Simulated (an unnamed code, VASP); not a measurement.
# Cross-check of LiF (Griceite) between VASP and the unnamed code

Wanted: the spread between two codes on one cell, functional and k mesh. The cell is taken from a series of runs on this material, whose earlier steps may have relaxed or scaled it; both programs get it as it stands.

Calculated with the unnamed code; plane waves, with VASP 6.6.1 beside it; single point at PBE.

### 1. The starting structure

It takes space group Fm-3m (No. 225, cubic). The conventional cell has a = 4.028 Å, b = 4.028 Å, c = 4.028 Å, α = 90.00°, β = 90.00°, γ = 90.00°. Nearest to F lie 6 Li at 2.01 Å. Nearest to Li lie 6 F at 2.01 Å. Farther neighbours and most contacts between anions are not listed.

### 2. The unnamed code: single point, PBE

The unnamed code runs on its default PAW (the set named soft_2) files.

A single point gives forces, pressure and levels at one fixed geometry, so differences don't come from the geometry; what else differs is listed under the comparison.

File input.yaml:

```yaml
crystal:
  lattice:
    - [0.0, 2.014, 2.014]
    - [2.014, 0.0, 2.014]
    - [2.014, 2.014, 0.0]
  atoms:
    - { symbol: F, position: [0.5, 0.5, 0.5] }
    - { symbol: Li, position: [0.0, 0.0, 0.0] }
hamiltonian:
  xc: pbe
  pseudopotentials: { kind: paw }
kpoints:
  mp_grid: { grid: [8, 8, 8] }
  band_path:
    path:
      - [0.0, 0.0, 0.0]
      - [0.18182, 0.0, 0.18182]
      - [0.36364, 0.0, 0.36364]
      - [0.5, 0.0, 0.5]
      - [0.5, 0.09091, 0.59091]
      - [0.5, 0.18182, 0.68182]
      - [0.5, 0.25, 0.75]
      - [0.45455, 0.29545, 0.75]
      - [0.40909, 0.34091, 0.75]
      - [0.375, 0.375, 0.75]
      - [0.20455, 0.20455, 0.40909]
      - [0.06818, 0.06818, 0.13636]
      - [0.03409, 0.03409, 0.06818]
      - [0.04545, 0.04545, 0.04545]
      - [0.22727, 0.22727, 0.22727]
      - [0.40909, 0.40909, 0.40909]
      - [0.51136, 0.47727, 0.51136]
      - [0.55682, 0.38636, 0.55682]
      - [0.60227, 0.29545, 0.60227]
      - [0.61364, 0.25, 0.63636]
      - [0.56818, 0.25, 0.68182]
      - [0.51136, 0.25, 0.73864]
      - [0.5, 0.29545, 0.70455]
      - [0.5, 0.38636, 0.61364]
      - [0.5, 0.47727, 0.52273]
      - [0.47727, 0.47727, 0.54545]
      - [0.43182, 0.43182, 0.63636]
      - [0.38636, 0.38636, 0.72727]
      - [0.60227, 0.20455, 0.60227]
      - [0.55682, 0.11364, 0.55682]
      - [0.5, 0.0, 0.5]
    npoints: 1
scf:
  occupations: { method: gaussian, width: 0.01 }
  n_extra_bands: 7
output:
  forces: true
  stress: true
  eigenvalues: true
  write_density: true
  write_potential: true
  elf: true
  volumetric_format: npy
```

The run is started by

```console
> dft run input.yaml --threads 2 --pin off --max-ram 4608MiB --backend cpu --events-out ev --progress --plain --runs-dir out
```

Numbers of over 12 decimals in the logs are rounded to 6 here.

What it wrote:

```text
scf.n_extra_bands = 7 over 5 filled bands (N_el = 10.0): the run solves 12 bands
Engine: dft, x86_64-unknown-linux-gnu
Pseudopotentials: kind: paw
Pseudopotential: F, paw, valence charge 7, recommended cutoff 420 eV (normal), F.paw
Pseudopotential: Li, paw, valence charge 3, recommended cutoff 420 eV (normal), Li.paw
Functional definition: PBE
  parameter kappa = 0.804
  parameter beta = 0.066725
  exchange = pbe_x(kappa = kappa, mu = beta*pi^2/3)
  correlation = pbe_c(beta = beta)
Crystal: 2 atoms, lattice volume = 16.338 Å³
Basis set: ecut = 420 eV, 331 PW (Γ), exchange–correlation on 40×40×40 points (8 copies of the dense FFT grid, shifted against one another)
Bands: 12, of which v1, the nominal top of the filled ones, is band 5 counted from 1 (4 counted from 0)
Symmetry: 48 space group operations
Space group: Fm-3m (ITA 225), of the structure as read, at distance tolerance 2.5e-5 Å
k-points: 29 of 512
Non-local potential: F, projectors of the file, l = 0: 2, l = 1: 2, l = 2: 1
Non-local potential: Li, projectors of the file, l = 0: 3, l = 1: 2, l = 2: 1
PAW form: soft (Blöchl's): semilocal exchange-correlation on the pseudo side does not see the compensation charge
PAW one-centre angular grid: F, 110 points (default); XC on 64 Gauss nodes
PAW one-centre angular grid: Li, 110 points (default); XC on 64 Gauss nodes
Initial density: superposition of atomic densities (neutral atoms: chi_scale 0, normalization atom), corrected by the library's trained network
Initial wavefunctions: pseudopotential atomic-orbital guess
Functional: x = pbe(κ = 0.804, μ = 0.219515), c = pbe(β = 0.066725)
SCF iter   1: F=—  HF=-1016.167481 eV  |F-HF|=—  |Δ(HF+E_count)|=         —  Δρ=8.29e-4  dr2=5.10e-5  ethr=1.77e-3  ⟨swp⟩=5.8  Hψ=1909  notcnv=0
preconditioner: auto → none  [insulator: Δε(μ)=9.078 eV  Ē_g=28.048 eV  σ=0.010 eV  W_gap=1.00  n_scr=0 (ndim 8)  ℏωp=26.0 eV  f_vac=0.000  D(μ)=0.00/eV (n_scr^D=0)  ε∞_Penn≈1.9]
SCF iter   2: F=—  HF=-1016.167492 eV  |F-HF|=—  |Δ(HF+E_count)|=   1.12e-5  Δρ=1.27e-3  dr2=1.61e-4  ethr=5.10e-7  ⟨swp⟩=2.0  Hψ=799  notcnv=0  defer=74
SCF iter   3: F=—  HF=-1016.167466 eV  |F-HF|=—  |Δ(HF+E_count)|=   2.67e-5  Δρ=6.18e-4  dr2=3.81e-5  ethr=5.10e-7  ⟨swp⟩=2.4  Hψ=377  notcnv=0  defer=74
SCF iter   4: F=—  HF=-1016.167466 eV  |F-HF|=—  |Δ(HF+E_count)|=   1.90e-8  Δρ=1.49e-4  dr2=5.76e-7  ethr=3.81e-7  ⟨swp⟩=2.4  Hψ=380  notcnv=0  defer=74
SCF iter   5: F=—  HF=-1016.167485 eV  |F-HF|=—  |Δ(HF+E_count)|=   1.97e-5  Δρ=3.52e-4  dr2=1.34e-5  ethr=5.76e-9  ⟨swp⟩=2.0  Hψ=515  notcnv=0  defer=74
SCF iter   6: F=—  HF=-1016.167482 eV  |F-HF|=—  |Δ(HF+E_count)|=   3.15e-6  Δρ=1.77e-4  dr2=3.42e-6  ethr=5.76e-9  ⟨swp⟩=2.0  Hψ=390  notcnv=0  defer=74
SCF iter   7: F=—  HF=-1016.167481 eV  |F-HF|=—  |Δ(HF+E_count)|=   9.06e-7  Δρ=6.87e-5  dr2=5.13e-7  ethr=5.76e-9  ⟨swp⟩=2.0  Hψ=385  notcnv=0  defer=74
SCF iter   8: F=-1016.167481 eV  HF=-1016.167481 eV  |F-HF|=6.03e-9  |Δ(HF+E_count)|=   1.58e-7  Δρ=8.02e-6  dr2=6.97e-9  ethr=1.00e-9  ⟨swp⟩=6.9  Hψ=1766  notcnv=0
SCF 1 converged in 8 iterations: F = -1016.167481 eV  dr2 = 6.97e-9
  greatest PAW one-centre occupation: 1.000 electrons in one spin orbital (limit 2), on the Li atom at site 1 (counted from 0), in its partial waves of l = 0
NSCF: frozen V_eff on 31 k-points
SCF converged after 8 iterations
Free energy (F): -1016.167481 eV
Harris-Foulkes:  -1016.167481 eV  (|F-HF|=6.03e-9)
Internal energy: -1016.167481 eV  (E = F + TS)
E sigma→0 (E₀):  -1016.167481 eV
Fermi energy:    5.542560 eV
--- Per-component energies (eV) ---
  E_band       = -117.692426
  E_kinetic    = 230.623287
  E_local      = -640.971043  (includes V_loc(G=0)·N_el)
  E_nonlocal   = 40.377597
  E_hartree    = 224.577376
  E_xc         = -91.834845
  E_vxc        = -117.802054  (∫ρ·V_xc dr)
  E_paw        = -221.812384  (= ΣΔE_a)
  E_vpaw       = -79.074897  (= ΣTr[D̂ρ^β])
  E_aug_tail   = 0.002217  (compensation charges beyond the density's cutoff)
  E_ewald      = -557.129686
  E_smearing   = -0.000000  (= −TS)
  E_closure    = -0.000000  (closes the sum)
  Σ components = -1016.167481   (vs F -1016.167481, Δ=0.00e0)
--- Forces (eV/Å), atoms counted from 1 ---
  atom   1  F      0.00000000     0.00000000    -0.00000000
  atom   2  Li    -0.00000000     0.00000000    -0.00000000
  max |Σ_I F_I| component: 4.18e-29 eV/Å
--- Stress (GPa, compression-positive) ---
        2.117764       0.000000       0.000000
        0.000000       2.117764      -0.000000
        0.000000      -0.000000       2.117764
  P = ⅓ Tr σ = 2.1178 GPa (21.178 kbar)
--- Band table (eV; the first three rows and the last of 29) ---
  k-point 0: bands = [... 1 lower, -18.9695, 0.9980, 0.9980, 0.9980, 10.0871, 24.9531, 24.9531, 24.9531, ... 3 higher]
  k-point 1: bands = [... 1 lower, -18.9101, 0.5636, 0.9634, 0.9634, 10.5270, 21.5985, 23.3339, 23.3339, ... 3 higher]
  k-point 2: bands = [... 1 lower, -18.7616, -0.3697, 0.8821, 0.8821, 11.3525, 18.9536, 21.5574, 21.5574, ... 3 higher]
  k-point 28: bands = [... 1 lower, -18.3005, -1.0724, -1.0724, 0.2033, 16.0648, 16.0648, 18.4456, 20.2546, ... 3 higher]
```

Wall time 0.66 s (2 threads of Intel Xeon 6975P-C (Granite Rapids), shared host); peak memory 0.28 GiB.

### 3. VASP: single point, PBE

The same cell, functional, mesh and smearing now go to VASP, with its own data sets and cutoff.

Lines of VASP's logs that name or quote its potential files are left out.

File INCAR:

```
SYSTEM = LiF
PREC = Accurate
ENCUT = 790
EDIFF = 1E-06
NELM = 100
ISMEAR = 0
SIGMA = 0.01
LREAL = .FALSE.
ALGO = Normal
GGA = PE
NBANDS = 11
LORBIT = 11
LWAVE = .FALSE.
LCHARG = .FALSE.
KPAR = 2
ISIF = 2
```

File POSCAR:

```
LiF
1.0
    0.0000000000      2.0140000000      2.0140000000
    2.0140000000      0.0000000000      2.0140000000
    2.0140000000      2.0140000000      0.0000000000
F Li
1 1
Direct
    0.5000000000      0.5000000000      0.5000000000
    0.0000000000      0.0000000000      0.0000000000
```

File KPOINTS:

```
Automatic mesh
0
Gamma
8 8 8
0 0 0
```

Potentials, in the order of the species: F_GW and Li_sv_GW (PBE family, release 64).

The run is started by

```console
> mpirun -np 2 vasp_std
```

What it wrote:

```text
[banner, memory and clock lines left out]
running    2 mpi-ranks, on    1 nodes
 distrk:  each k-point on    1 cores,    2 groups
 distr:  one band on    1 cores,    1 groups

 POSCAR found type information on POSCAR F Li
 POSCAR found :  2 types and       2 ions
 LDA part: xc-table for (Slater+PW92), standard interpolation
 POSCAR, INCAR and KPOINTS ok, starting setup
 FFT: planning ... GRIDC
 FFT: planning ... GRID_SOFT
 FFT: planning ... GRID
 WAVECAR not read
 entering main loop
       N       E                     dE             d eps       ncg     rms          rms(c)
DAV:   1     0.411242224834E+02    0.41124E+02   -0.64965E+03   646   0.115E+03
DAV:   2    -0.105142660940E+02   -0.51638E+02   -0.49822E+02   740   0.257E+02
DAV:   3    -0.119679872896E+02   -0.14537E+01   -0.14514E+01   757   0.375E+01
DAV:   4    -0.119754622736E+02   -0.74750E-02   -0.74747E-02   689   0.329E+00
DAV:   5    -0.119755465565E+02   -0.84283E-04   -0.84282E-04   814   0.334E-01    0.728E+00
DAV:   6    -0.114178508055E+02    0.55770E+00   -0.27199E+00   695   0.115E+01    0.502E+00
DAV:   7    -0.114165478831E+02    0.13029E-02   -0.16255E-02   751   0.138E+00    0.317E+00
DAV:   8    -0.114198237309E+02   -0.32758E-02   -0.16868E-02   679   0.171E+00    0.269E-01
DAV:   9    -0.114197130697E+02    0.11066E-03   -0.32843E-04   792   0.197E-01    0.543E-02
DAV:  10    -0.114198343384E+02   -0.12127E-03   -0.16121E-04   698   0.118E-01    0.126E-02
DAV:  11    -0.114198328372E+02    0.15012E-05   -0.51488E-06   813   0.192E-02    0.914E-03
DAV:  12    -0.114198329694E+02   -0.13217E-06   -0.39667E-07   737   0.704E-03
   1 F= -.11419833E+02 E0= -.11419833E+02  d E =0.000000E+00
```

From OUTCAR (step 3):

```text
ion  position               nearest neighbor table
   1  0.500  0.500  0.500-
   2  0.000  0.000  0.000-

  LATTYP: Found a face centered cubic cell.
 ALAT       =     4.0280000000

 Subroutine GETGRP returns: Found 48 space group operations
 (whereof 48 operations were pure point group operations)

The static configuration has the point symmetry O_h .

 Found     29 irreducible k-points:

   k-points           NKPTS =     29   k-points in BZ     NKDIM =     29   number of bands    NBANDS=     11

   dimension x,y,z NGX =    28 NGY =   28 NGZ =   28
   dimension x,y,z NGXF=    56 NGYF=   56 NGZF=   56

   ENCUT  =  790.0 eV  58.06 Ry    7.62 a.u.   6.53  6.53  6.53*2*pi/ulx,y,z

   NELECT =      10.0000    total number of electrons

 k-points in reciprocal lattice and weights: Automatic mesh
   0.00000000  0.00000000  0.00000000       0.002
   0.12500000  0.00000000  0.00000000       0.016
   0.25000000  0.00000000  0.00000000       0.016
   0.37500000  0.00000000  0.00000000       0.016
   0.50000000  0.00000000  0.00000000       0.008
   0.12500000  0.12500000  0.00000000       0.012
   0.25000000  0.12500000  0.00000000       0.047
   0.37500000  0.12500000  0.00000000       0.047
   0.50000000  0.12500000  0.00000000       0.047
[...]
-0.37500000  0.50000000  0.12500000       0.023
  -0.25000000  0.50000000  0.25000000       0.012

 average (electrostatic) potential at core
       1-112.4029       2 -37.8332

 E-fermi :  -0.8361

 k-point     1 :       0.0000    0.0000    0.0000
  band No.  band energies     occupation
      1     -41.9351      2.00000
      2     -21.0240      2.00000
      3      -1.0556      2.00000
      4      -1.0556      2.00000
      5      -1.0556      2.00000
      6       8.0063      0.00000
      7      22.8894      0.00000
      8      22.8894      0.00000
      9      22.8894      0.00000
     10      23.2720      0.00000
    ...

 k-point     2 :       0.1250    0.0000    0.0000
  band No.  band energies     occupation
      1     -41.9262      2.00000
      2     -20.9648      2.00000
      3      -1.4907      2.00000
      4      -1.0902      2.00000
      5      -1.0902      2.00000
      6       8.4475      0.00000
      7      19.5292      0.00000
      8      21.2633      0.00000
      9      21.2633      0.00000
     10      24.6046      0.00000
    ...

 k-point     3 :       0.2500    0.0000    0.0000
  band No.  band energies     occupation
      1     -41.9055      2.00000
      2     -20.8167      2.00000
      3      -2.4251      2.00000
      4      -1.1722      2.00000
      5      -1.1722      2.00000
      6       9.2752      0.00000
      7      16.8836      0.00000
      8      19.4824      0.00000
      9      19.4824      0.00000
     10      25.9803      0.00000
    ...

  Total        0.1351947      0.1351947      0.1351947      0.0000000      0.0000000     -0.0000000
  in kB       13.2575091     13.2575091     13.2575091      0.0000000      0.0000000     -0.0000000
  external PRESSURE =      13.2575091 kB  Pullay stress =       0.0000000 kB

  energy-cutoff  :      790.00
  volume of cell :       16.34
      direct lattice vectors                 reciprocal lattice vectors
     0.000000000  2.014000000  2.014000000    -0.248262165  0.248262165  0.248262165
     2.014000000  0.000000000  2.014000000     0.248262165 -0.248262165  0.248262165
     2.014000000  2.014000000  0.000000000     0.248262165  0.248262165 -0.248262165

 POSITION                                       TOTAL-FORCE (eV/Angst)
 -----------------------------------------------------------------------------------
      2.01400      2.01400      2.01400         0.000000     -0.000000     -0.000000
      0.00000      0.00000      0.00000        -0.000000      0.000000      0.000000
 -----------------------------------------------------------------------------------
    total drift:                                0.000000      0.000000      0.000000

  FREE ENERGIE OF THE ION-ELECTRON SYSTEM (eV)
  ---------------------------------------------------
  free  energy   TOTEN  =       -11.4198329694 eV

  energy  without entropy=      -11.4198329694  energy(sigma->0) =      -11.41983297

 total charge
# of ion       s       p       d       tot
------------------------------------------
    1        1.658   4.193   0.000   5.851
    2        1.990   0.054   0.002   2.046
--------------------------------------------------
tot          3.648   4.247   0.002   7.897

[... 3 further parts left out ...]
```

The run ends at a pressure of 1.33 GPa.

### 4. Differences

Known differences besides the PAW data sets themselves: the cutoff is 420 eV in the unnamed code and 790 eV in VASP; VASP leaves aspherical gradient terms in its spheres out (LASPH is not set), the unnamed code keeps them. Total energies have different zeros and are not compared.

The two programs side by side:

```
              quantity  unnamed  VASP  difference
        pressure (GPa)    2.12   1.33       +0.79
gap on the k mesh (eV)   9.089  9.062      +0.027
```

The unnamed code's pressure holds a Pulay correction of 0.70 GPa; VASP's holds none.

### 5. What moves the difference

How far does this hang on the set-up? Further runs change one program's set-up at a time, as the table lists.

```csv
run,difference in gap on the k mesh (eV)
as above,0.027
VASP with the data sets F_h and Li_sv and a cutoff of 1240 eV,0.017
```

### 6. Results

```json
{"difference in gap on the k mesh (single point, PBE)": "0.027 eV", "difference in pressure (single point, PBE)": "0.79 GPa"}
```

What this shows: The difference in pressure is 0.79 GPa (single point, PBE), within the 1 GPa picked in this series as the mark of a large difference. For single point, PBE: VASP with the data sets F_h and Li_sv and a cutoff of 1240 eV cuts the difference in gap on the k mesh from 0.027 to 0.017 eV; whether that points to the cause isn't shown. How closely two codes agree says nothing of how well the functional describes the real material.

[Lines on the potential files, build, host, timing and source positions are cut from VASP's logs without a mark.]

[Logs are printed without paths, hosts, clocks, repeated set-up lines and the standing remarks that a program may print on its own settings, such as how far it seeks lower states.]

[Hosts, paths, dates, database ids (printed as entryN), source tags and the programs' standing remarks are cut or masked in the printed files.]
